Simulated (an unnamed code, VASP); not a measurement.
## CsCdN3O6 in two plane-wave programs

Aim: how closely do two programs agree when they are given the same cell, functional and k mesh? The cell comes out of the VASP series on this material, whose earlier steps may have relaxed, scaled or displaced it; both programs get it as it stands.

Method: plane waves, with VASP 6.6.1 beside it; electric field gradients at PBE and single point at PBE, in the unnamed code.

## (1) The structure

The structure is cubic, space group Pm-3 (No. 200). The conventional cell has a = 6.098 Å, b = 6.098 Å, c = 6.098 Å, α = 90.00°, β = 90.00°, γ = 90.00°. Nearest to Cs lie 12 O at 3.54 Å. Nearest to Cd lie 6 N at 3.05 Å. Nearest to O lie 3 N at 1.24 to 3.54 Å and 2 Cd at 3.29 Å and 2 Cs at 3.54 Å. Nearest to N lie 2 O at 1.24 Å. Farther neighbours and most contacts between anions are not listed.

Structure file:

```xyz
11
Lattice="6.0980 0.0000 0.0000 0.0000 6.0980 0.0000 0.0000 0.0000 6.0980" Properties=species:S:1:pos:R:3 pbc="T T T"
Cs    0.0000    0.0000    0.0000
Cd    3.0490    3.0490    3.0490
O     4.2925    3.0490    0.0000
O     1.8055    3.0490    0.0000
O     3.0490    0.0000    4.2925
O     3.0490    0.0000    1.8055
O     0.0000    4.2925    3.0490
O     0.0000    1.8055    3.0490
N     3.0490    3.0490    0.0000
N     3.0490    0.0000    3.0490
N     0.0000    3.0490    3.0490
```

## (2) VASP: electric field gradients, PBE

Field gradients test the density near the nuclei, where the PAW reconstruction matters most.

Lines of VASP's logs that name or quote its potential files are left out.

Input file INCAR:

```
SYSTEM = CsCdN3O6
PREC = Accurate
ENCUT = 520
EDIFF = 1E-07
NELM = 100
ISMEAR = -1
SIGMA = 0.05
LREAL = .FALSE.
ALGO = Normal
GGA = PE
NBANDS = 47
LORBIT = 11
LWAVE = .FALSE.
LCHARG = .FALSE.
KPAR = 4
LEFG = .TRUE.
LASPH = .TRUE.
```

Input file POSCAR:

```
CsCdN3O6
1.0
    6.0980300532      0.0000000000      0.0000000000
    0.0000000000      6.0980300532      0.0000000000
    0.0000000000      0.0000000000      6.0980300532
Cs Cd O N
1 1 6 3
Direct
    0.0000000000      0.0000000000      0.0000000000
    0.5000000000      0.5000000000      0.5000000000
    0.7039170153      0.5000000000      0.0000000000
    0.2960829847      0.5000000000      0.0000000000
    0.5000000000      0.0000000000      0.7039170153
    0.5000000000      0.0000000000      0.2960829847
    0.0000000000      0.7039170153      0.5000000000
    0.0000000000      0.2960829847      0.5000000000
    0.5000000000      0.5000000000      0.0000000000
    0.5000000000      0.0000000000      0.5000000000
    0.0000000000      0.5000000000      0.5000000000
```

Input file KPOINTS:

```
Automatic mesh
0
Gamma
4 4 4
0 0 0
```

PAW data sets: Cs_sv, Cd, O and N (PBE family, release 64).

On the command line:

```sh
$ mpirun -np 4 vasp_std
```

Numbers of over 12 decimals in the logs are rounded to 6 here.

Output:

```text
[banner, memory and clock lines left out]
running    4 mpi-ranks, on    1 nodes
 distrk:  each k-point on    1 cores,    4 groups
 distr:  one band on    1 cores,    1 groups

 POSCAR found type information on POSCAR CsCdO N
 POSCAR found :  4 types and      11 ions
 LDA part: xc-table for (Slater+PW92), standard interpolation
 POSCAR, INCAR and KPOINTS ok, starting setup
 FFT: planning ... GRIDC
 FFT: planning ... GRID_SOFT
 FFT: planning ... GRID
 WAVECAR not read
 entering main loop
       N       E                     dE             d eps       ncg     rms          rms(c)
DAV:   1     0.535624398136E+03    0.53562E+03   -0.36355E+04  1034   0.138E+03
DAV:   2    -0.562275373793E+01   -0.54125E+03   -0.52895E+03  1290   0.323E+02
DAV:   3    -0.535903515163E+02   -0.47968E+02   -0.47328E+02  1292   0.100E+02
DAV:   4    -0.544643593568E+02   -0.87401E+00   -0.84354E+00  1221   0.134E+01
DAV:   5    -0.544970478664E+02   -0.32689E-01   -0.32443E-01  1256   0.194E+00    0.136E+01
DAV:   6    -0.520039612485E+02    0.24931E+01   -0.93492E+00  1260   0.174E+01    0.693E+00
DAV:   7    -0.517638940378E+02    0.24007E+00   -0.12498E+00  1226   0.686E+00    0.390E+00
DAV:   8    -0.517263460052E+02    0.37548E-01   -0.33605E-01  1245   0.288E+00    0.150E+00
DAV:   9    -0.517238545907E+02    0.24914E-02   -0.30228E-02  1335   0.915E-01    0.681E-01
DAV:  10    -0.517246767200E+02   -0.82213E-03   -0.77849E-03  1269   0.443E-01    0.160E-01
DAV:  11    -0.517247252570E+02   -0.48537E-04   -0.89310E-04  1153   0.174E-01    0.616E-02
DAV:  12    -0.517247913554E+02   -0.66098E-04   -0.18127E-04  1176   0.798E-02    0.168E-02
DAV:  13    -0.517248087485E+02   -0.17393E-04   -0.20814E-05  1247   0.248E-02    0.817E-03
DAV:  14    -0.517248093860E+02   -0.63753E-06   -0.25418E-06  1268   0.786E-03    0.227E-03
DAV:  15    -0.517248096349E+02   -0.24890E-06   -0.29901E-07  1004   0.279E-03    0.117E-03
DAV:  16    -0.517248096924E+02   -0.57451E-07   -0.47811E-08   748   0.152E-03
ion   1
     0.0000000     0.0000000     0.0000000    -0.0000000     0.0000000    -0.0000000
     0.0000593     0.0000000     0.0000000    -0.0000000     0.0000000    -0.0000000
     0.0000817     0.0000000     0.0000000    -0.0000000     0.0000000    -0.0000000
     0.0001125     0.0000000     0.0000000    -0.0000000     0.0000000    -0.0000000
     0.0001549     0.0000000     0.0000000    -0.0000000     0.0000000    -0.0000000

     0.0000000     0.0000000     0.0000000    -0.0000000     0.0000000    -0.0000000
     0.0000593     0.0000000     0.0000000    -0.0000000     0.0000000    -0.0000000
     0.0000817     0.0000000     0.0000000    -0.0000000     0.0000000    -0.0000000
     0.0001125     0.0000000     0.0000000    -0.0000000     0.0000000    -0.0000000
     0.0001549     0.0000000     0.0000000    -0.0000000     0.0000000    -0.0000000

ion   2
     0.0000000    -0.0000000    -0.0000000     0.0000000    -0.0000000    -0.0000000
     0.0000561    -0.0000000    -0.0000000     0.0000000    -0.0000000    -0.0000000
     0.0000772    -0.0000000    -0.0000000     0.0000000    -0.0000000    -0.0000000
     0.0001064    -0.0000000    -0.0000000     0.0000000    -0.0000000    -0.0000000
     0.0001465    -0.0000000    -0.0000000     0.0000000    -0.0000000    -0.0000000

     0.0000000    -0.0000000    -0.0000000     0.0000000    -0.0000000    -0.0000000
     0.0000561    -0.0000000    -0.0000000     0.0000000    -0.0000000    -0.0000000
     0.0000772    -0.0000000    -0.0000000     0.0000000    -0.0000000    -0.0000000
     0.0001064    -0.0000000    -0.0000000     0.0000000    -0.0000000    -0.0000000
     0.0001465    -0.0000000    -0.0000000     0.0000000    -0.0000000    -0.0000000

ion   3
     0.0000000     0.0000000     0.0000000    26.6676151    -0.0000000   -43.3070248
     0.0000293     0.0000000     0.0000000    26.6676148    -0.0000000   -43.3070244
     0.0000403     0.0000000     0.0000000    26.6676146    -0.0000000   -43.3070241
     0.0000555     0.0000000     0.0000000    26.6676143    -0.0000000   -43.3070234
     0.0000765     0.0000000     0.0000000    26.6676135    -0.0000000   -43.3070222

     0.0000000     0.0000000     0.0000000    88.7803282    -0.0000000  -144.5667849
     0.0000293     0.0000000     0.0000000    88.7803046    -0.0000000  -144.5667464
     0.0000403     0.0000000     0.0000000    88.7802889    -0.0000000  -144.5667207
     0.0000555     0.0000000     0.0000000    88.7802620    -0.0000000  -144.5666769
     0.0000765     0.0000000     0.0000000    88.7802168    -0.0000000  -144.5666032

ion   4
     0.0000000     0.0000000     0.0000000    26.6676151    -0.0000000   -43.3070248
     0.0000293     0.0000000     0.0000000    26.6676148    -0.0000000   -43.3070244
     0.0000403     0.0000000     0.0000000    26.6676146    -0.0000000   -43.3070241
     0.0000555     0.0000000     0.0000000    26.6676143    -0.0000000   -43.3070234
     0.0000765     0.0000000     0.0000000    26.6676135    -0.0000000   -43.3070222

     0.0000000     0.0000000     0.0000000    88.7803282    -0.0000000  -144.5667849
     0.0000293     0.0000000     0.0000000    88.7803046    -0.0000000  -144.5667464
     0.0000403     0.0000000     0.0000000    88.7802889    -0.0000000  -144.5667207
     0.0000555     0.0000000     0.0000000    88.7802620    -0.0000000  -144.5666769
     0.0000765     0.0000000     0.0000000    88.7802168    -0.0000000  -144.5666032

ion   5
     0.0000000    -0.0000000    -0.0000000   -50.8387911     0.0000000    -1.4413197
     0.0000293    -0.0000000    -0.0000000   -50.8387907     0.0000000    -1.4413197
     0.0000403    -0.0000000    -0.0000000   -50.8387903     0.0000000    -1.4413197
     0.0000555    -0.0000000    -0.0000000   -50.8387896     0.0000000    -1.4413197
     0.0000765    -0.0000000    -0.0000000   -50.8387882     0.0000000    -1.4413197

     0.0000000    -0.0000000    -0.0000000  -169.5886724     0.0000000    -4.6026272
     0.0000293    -0.0000000    -0.0000000  -169.5886272     0.0000000    -4.6026260
     0.0000403    -0.0000000    -0.0000000  -169.5885971     0.0000000    -4.6026252
     0.0000555    -0.0000000    -0.0000000  -169.5885457     0.0000000    -4.6026238
     0.0000765    -0.0000000    -0.0000000  -169.5884594     0.0000000    -4.6026215

ion   6
     0.0000000    -0.0000000    -0.0000000   -50.8387911     0.0000000    -1.4413197
     0.0000293    -0.0000000    -0.0000000   -50.8387907     0.0000000    -1.4413197
     0.0000403    -0.0000000    -0.0000000   -50.8387903     0.0000000    -1.4413197
     0.0000555    -0.0000000    -0.0000000   -50.8387896     0.0000000    -1.4413197
     0.0000765    -0.0000000    -0.0000000   -50.8387882     0.0000000    -1.4413197

     0.0000000    -0.0000000    -0.0000000  -169.5886724     0.0000000    -4.6026272
     0.0000293    -0.0000000    -0.0000000  -169.5886272     0.0000000    -4.6026260
     0.0000403    -0.0000000    -0.0000000  -169.5885971     0.0000000    -4.6026252
     0.0000555    -0.0000000    -0.0000000  -169.5885457     0.0000000    -4.6026238
     0.0000765    -0.0000000    -0.0000000  -169.5884594     0.0000000    -4.6026215

ion   7
     0.0000000     0.0000000    -0.0000000    24.1711761    -0.0000000    44.7483445
     0.0000293     0.0000000    -0.0000000    24.1711759    -0.0000000    44.7483441
     0.0000403     0.0000000    -0.0000000    24.1711757    -0.0000000    44.7483438
     0.0000555     0.0000000    -0.0000000    24.1711753    -0.0000000    44.7483431
     0.0000765     0.0000000    -0.0000000    24.1711747    -0.0000000    44.7483419

     0.0000000     0.0000000    -0.0000000    80.8083441    -0.0000000   149.1694120
     0.0000293     0.0000000    -0.0000000    80.8083226    -0.0000000   149.1693724
     0.0000403     0.0000000    -0.0000000    80.8083082    -0.0000000   149.1693459
     0.0000555     0.0000000    -0.0000000    80.8082837    -0.0000000   149.1693007
     0.0000765     0.0000000    -0.0000000    80.8082425    -0.0000000   149.1692248

ion   8
     0.0000000     0.0000000    -0.0000000    24.1711761    -0.0000000    44.7483445
     0.0000293     0.0000000    -0.0000000    24.1711759    -0.0000000    44.7483441
     0.0000403     0.0000000    -0.0000000    24.1711757    -0.0000000    44.7483438
     0.0000555     0.0000000    -0.0000000    24.1711753    -0.0000000    44.7483431
     0.0000765     0.0000000    -0.0000000    24.1711747    -0.0000000    44.7483419

     0.0000000     0.0000000    -0.0000000    80.8083441    -0.0000000   149.1694120
     0.0000293     0.0000000    -0.0000000    80.8083226    -0.0000000   149.1693724
     0.0000403     0.0000000    -0.0000000    80.8083082    -0.0000000   149.1693459
     0.0000555     0.0000000    -0.0000000    80.8082837    -0.0000000   149.1693007
     0.0000765     0.0000000    -0.0000000    80.8082425    -0.0000000   149.1692248

ion   9
     0.0000000     0.0000000    -0.0000000     6.6065063     0.0000000   -10.1454873
     0.0000281     0.0000000    -0.0000000     6.6065062     0.0000000   -10.1454871
     0.0000381     0.0000000    -0.0000000     6.6065061     0.0000000   -10.1454870
     0.0000517     0.0000000    -0.0000000     6.6065060     0.0000000   -10.1454868
     0.0000701     0.0000000    -0.0000000     6.6065057     0.0000000   -10.1454864

     0.0000000     0.0000000    -0.0000000    24.5582387     0.0000000   -39.7250248
     0.0000281     0.0000000    -0.0000000    24.5582335     0.0000000   -39.7250162
     0.0000381     0.0000000    -0.0000000    24.5582301     0.0000000   -39.7250106
     0.0000517     0.0000000    -0.0000000    24.5582244     0.0000000   -39.7250013
     0.0000701     0.0000000    -0.0000000    24.5582151     0.0000000   -39.7249858

ion  10
     0.0000000    -0.0000000     0.0000000   -12.0895028    -0.0000000    -0.6486586
     0.0000281    -0.0000000     0.0000000   -12.0895027    -0.0000000    -0.6486586
     0.0000381    -0.0000000     0.0000000   -12.0895025    -0.0000000    -0.6486586
     0.0000517    -0.0000000     0.0000000   -12.0895023    -0.0000000    -0.6486586
     0.0000701    -0.0000000     0.0000000   -12.0895018    -0.0000000    -0.6486586

     0.0000000    -0.0000000     0.0000000   -46.6820000    -0.0000000    -1.4055462
     0.0000281    -0.0000000     0.0000000   -46.6819900    -0.0000000    -1.4055460
     0.0000381    -0.0000000     0.0000000   -46.6819834    -0.0000000    -1.4055458
     0.0000517    -0.0000000     0.0000000   -46.6819725    -0.0000000    -1.4055456
     0.0000701    -0.0000000     0.0000000   -46.6819544    -0.0000000    -1.4055452

ion  11
     0.0000000    -0.0000000    -0.0000000     5.4829966    -0.0000000    10.7941459
     0.0000281    -0.0000000    -0.0000000     5.4829965    -0.0000000    10.7941457
     0.0000381    -0.0000000    -0.0000000     5.4829964    -0.0000000    10.7941456
     0.0000517    -0.0000000    -0.0000000     5.4829963    -0.0000000    10.7941454
     0.0000701    -0.0000000    -0.0000000     5.4829961    -0.0000000    10.7941450

     0.0000000    -0.0000000    -0.0000000    22.1237613    -0.0000000    41.1305710
     0.0000281    -0.0000000    -0.0000000    22.1237565    -0.0000000    41.1305622
     0.0000381    -0.0000000    -0.0000000    22.1237533    -0.0000000    41.1305565
     0.0000517    -0.0000000    -0.0000000    22.1237480    -0.0000000    41.1305469
     0.0000701    -0.0000000    -0.0000000    22.1237394    -0.0000000    41.1305311

   1 F= -.51724810E+02 E0= -.51566831E+02  d E =-.315958E+00
```

OUTCAR, selected parts (step 2):

```text
ion  position               nearest neighbor table
   1  0.000  0.000  0.000-
   2  0.500  0.500  0.500-
   3  0.704  0.500  0.000-   9 1.24
   4  0.296  0.500  0.000-   9 1.24
   5  0.500  0.000  0.704-  10 1.24
   6  0.500  0.000  0.296-  10 1.24
   7  0.000  0.704  0.500-  11 1.24
   8  0.000  0.296  0.500-  11 1.24
   9  0.500  0.500  0.000-   3 1.24   4 1.24
  10  0.500  0.000  0.500-   5 1.24   6 1.24
  11  0.000  0.500  0.500-   7 1.24   8 1.24

  LATTYP: Found a simple cubic cell.
 ALAT       =     6.0980300532

 Subroutine GETGRP returns: Found 24 space group operations
 (whereof 24 operations were pure point group operations)

The static configuration has the point symmetry T_h .

 Found     11 irreducible k-points:

   k-points           NKPTS =     11   k-points in BZ     NKDIM =     11   number of bands    NBANDS=     47

   dimension x,y,z NGX =    48 NGY =   48 NGZ =   48
   dimension x,y,z NGXF=    96 NGYF=   96 NGZF=   96

   ENCUT  =  520.0 eV  38.22 Ry    6.18 a.u.  11.34 11.34 11.34*2*pi/ulx,y,z

   NELECT =      72.0000    total number of electrons

 k-points in reciprocal lattice and weights: Automatic mesh
   0.00000000  0.00000000  0.00000000       0.016
   0.25000000  0.00000000  0.00000000       0.094
   0.50000000  0.00000000  0.00000000       0.047
   0.25000000  0.25000000  0.00000000       0.188
   0.50000000  0.25000000  0.00000000       0.094
  -0.25000000  0.50000000  0.00000000       0.094
   0.50000000  0.50000000  0.00000000       0.047
   0.25000000  0.25000000  0.25000000       0.125
   0.50000000  0.25000000  0.25000000       0.188
   0.50000000  0.50000000  0.25000000       0.094
   0.50000000  0.50000000  0.50000000       0.016

 average (electrostatic) potential at core
       1 -51.1192       2 -40.1668       3 -77.8095       4 -77.8095       5 -77.8095
       6 -77.8095       7 -77.8095       8 -77.8095       9 -72.7361      10 -72.7361
      11 -72.7361

 E-fermi :   1.7487

 k-point     1 :       0.0000    0.0000    0.0000
  band No.  band energies     occupation
    ...
     33      -3.8810      2.00000
     34      -1.1165      2.00000
     35       1.7061      1.40187
     36       1.7061      1.40186
     37       1.7061      1.40186
     38       1.8919      0.10783
     39       1.8919      0.10783
     40       1.8919      0.10783
     41       3.0390      0.00000
     42       3.3690      0.00000
    ...

 k-point     2 :       0.2500    0.0000    0.0000
  band No.  band energies     occupation
    ...
     33      -3.8862      2.00000
     34      -0.8693      2.00000
     35       1.6732      1.63800
     36       1.7150      1.32443
     37       1.7503      0.98326
     38       1.8177      0.40201
     39       1.8574      0.20421
     40       1.8790      0.13730
     41       2.8173      0.00000
     42       3.4545      0.00000
    ...

 k-point     3 :       0.5000    0.0000    0.0000
  band No.  band energies     occupation
    ...
     33      -3.8895      2.00000
     34      -0.5655      2.00000
     35       1.6898      1.52869
     36       1.7240      1.24194
     37       1.7292      1.19223
     38       1.8229      0.36940
     39       1.8263      0.34917
     40       1.8348      0.30304
     41       2.3311      0.00002
     42       3.7211      0.00000
    ...

  Total        0.4630214      0.4630214      0.4630214     -0.0000000      0.0000000     -0.0000000
  in kB        3.2714703      3.2714703      3.2714703     -0.0000000      0.0000000     -0.0000000
  external PRESSURE =       3.2714703 kB  Pullay stress =       0.0000000 kB

  energy-cutoff  :      520.00
  volume of cell :      226.76
      direct lattice vectors                 reciprocal lattice vectors
     6.098030053  0.000000000  0.000000000     0.163987385  0.000000000  0.000000000
     0.000000000  6.098030053  0.000000000     0.000000000  0.163987385  0.000000000
     0.000000000  0.000000000  6.098030053     0.000000000  0.000000000  0.163987385

 POSITION                                       TOTAL-FORCE (eV/Angst)
 -----------------------------------------------------------------------------------
      0.00000      0.00000      0.00000         0.000000     -0.000000      0.000000
      3.04902      3.04902      3.04902         0.000000     -0.000000      0.000000
      4.29251      3.04902      0.00000         0.016940     -0.000000     -0.000000
      1.80552      3.04902      0.00000        -0.016940     -0.000000      0.000000
      3.04902      0.00000      4.29251         0.000000     -0.000000      0.016940
      3.04902      0.00000      1.80552         0.000000     -0.000000     -0.016940
      0.00000      4.29251      3.04902         0.000000      0.016940     -0.000000
      0.00000      1.80552      3.04902         0.000000     -0.016940      0.000000
      3.04902      3.04902      0.00000         0.000000     -0.000000      0.000000
      3.04902      0.00000      3.04902         0.000000     -0.000000      0.000000
      0.00000      3.04902      3.04902         0.000000     -0.000000      0.000000
 -----------------------------------------------------------------------------------
    total drift:                                0.000000     -0.000000     -0.000000

  FREE ENERGIE OF THE ION-ELECTRON SYSTEM (eV)
  ---------------------------------------------------
  free  energy   TOTEN  =       -51.7248096924 eV

  energy  without entropy=      -51.4088513952  energy(sigma->0) =      -51.56683054

 Electric field gradients after diagonalization (V/A^2)
 (convention: |V_zz| > |V_xx| > |V_yy|)
----------------------------------------------------------------------
 ion       V_xx      V_yy      V_zz     asymmetry (V_yy - V_xx)/ V_zz
----------------------------------------------------------------------
   1       0.000     0.000     0.000      -0.164
   2       0.000    -0.000    -0.000       0.969
   3    -119.348  -109.389   228.736       0.044
   4    -119.348  -109.389   228.736       0.044
   5    -119.348  -109.389   228.736       0.044
   6    -119.348  -109.389   228.736       0.044
   7    -119.348  -109.389   228.736       0.044
   8    -119.348  -109.389   228.736       0.044
   9     -39.747   -36.487    76.234       0.043
  10     -39.747   -36.487    76.234       0.043
  11     -39.747   -36.487    76.234       0.043
----------------------------------------------------------------------

 total charge
# of ion       s       p       d       tot
------------------------------------------
    1        1.830   4.713   0.013   6.556
    2        0.780   0.022   9.522  10.325
    3        1.601   3.375   0.000   4.976
    4        1.601   3.375   0.000   4.976
    5        1.601   3.375   0.000   4.976
    6        1.601   3.375   0.000   4.976
    7        1.601   3.375   0.000   4.976
    8        1.601   3.375   0.000   4.976
    9        1.182   2.631   0.000   3.812
   10        1.182   2.631   0.000   3.812
   11        1.182   2.631   0.000   3.812
--------------------------------------------------
tot         15.763  32.875   9.535  58.172

[... 3 further parts left out ...]
```

The run has no spin, yet a partly filled p shell of the light anion may carry a moment.

[end of part 1 of 3]

[Lines on the potential files, build, host, timing and source positions are cut from VASP's logs without a mark.]

[Logs are printed without paths, hosts, clocks, repeated set-up lines and the standing remarks that a program may print on its own settings, such as how far it seeks lower states.]

[Hosts, paths, dates, database ids (printed as entryN), source tags and the programs' standing remarks are cut or masked in the printed files.]
